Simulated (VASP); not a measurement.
Write the native input for VASP 6.6.1 that does the following.

| Quantity | Value |
| --- | --- |
| Task | md scan |
| Functional | r2SCAN |
| Potentials or basis | VASP PAW PBE potentials, release 64 (S, Mg) |
| Cutoff | 390 eV |
| k mesh | 8 × 8 × 8 |
| Occupations | gaussian, width 0.03 eV |
| Spin | no spin polarisation |
| Mode name | optical mode at Gamma along [111] |
| Step ang | 0.01 |
| Start ang | -0.04 |
| Mode mass amu | 13.8245 |
| Ladder | scan |
| Ladder role | tight |
| Further INCAR settings | ALGO = Normal; EDIFF = 1e-08; ISYM = 0; IBRION = 0; POTIM = 1; NSW = 9 |

The structure of MgS (Niningerite) lies in POSCAR:

```
MgS
1.0
    0.0000000000      2.6016500000      2.6016500000
    2.6016500000      0.0000000000      2.6016500000
    2.6016500000      2.6016500000      0.0000000000
S Mg
1 1
Direct
    0.4980861557      0.4980861557      0.4980861557
    0.0025244949      0.0025244949      0.0025244949

    0.0024895766   0.0024895766   0.0024895766
   -0.0032839261  -0.0032839261  -0.0032839261
```

One way to write it, as run:

INCAR

```
SYSTEM = MgS
METAGGA  = R2SCAN         ! meta-GGA
LMIXTAU  = .TRUE.       
PREC     = Accurate       ! precision mode
ENCUT    = 390            ! plane-wave cutoff, eV
EDIFF    = 1E-8           ! SCF threshold, eV
ALGO     = Normal         ! electronic algorithm
LREAL    = .FALSE.        ! projectors in reciprocal space
LASPH    = .TRUE.         ! aspherical terms in the spheres
ISMEAR   = 0              ! smearing method
SIGMA    = 0.03           ! smearing width, eV
ISYM     = 0            
LWAVE    = .FALSE.        ! write WAVECAR
LCHARG   = .FALSE.        ! write CHGCAR
IBRION   = 0              ! ionic algorithm
SMASS    = -2           
POTIM    = 1              ! step
NSW      = 9              ! ionic steps
NELMIN   = 4            
KPAR     = 2
```

KPOINTS

```
Automatic mesh
0
Gamma
  8 8 8
  0 0 0
```

Potentials or basis: VASP PAW PBE potentials, release 64 (S, Mg).

Run with:

```bash
$ cat potpaw_PBE.64/S/POTCAR potpaw_PBE.64/Mg/POTCAR > POTCAR
$ mpirun -np 2 vasp_std > vasp.out
```

Wall time 2 min on 2 MPI ranks on Intel(R) Xeon(R) 6975P-C (Granite Rapids), with other jobs on the host, peak memory 0.23 GiB a rank.
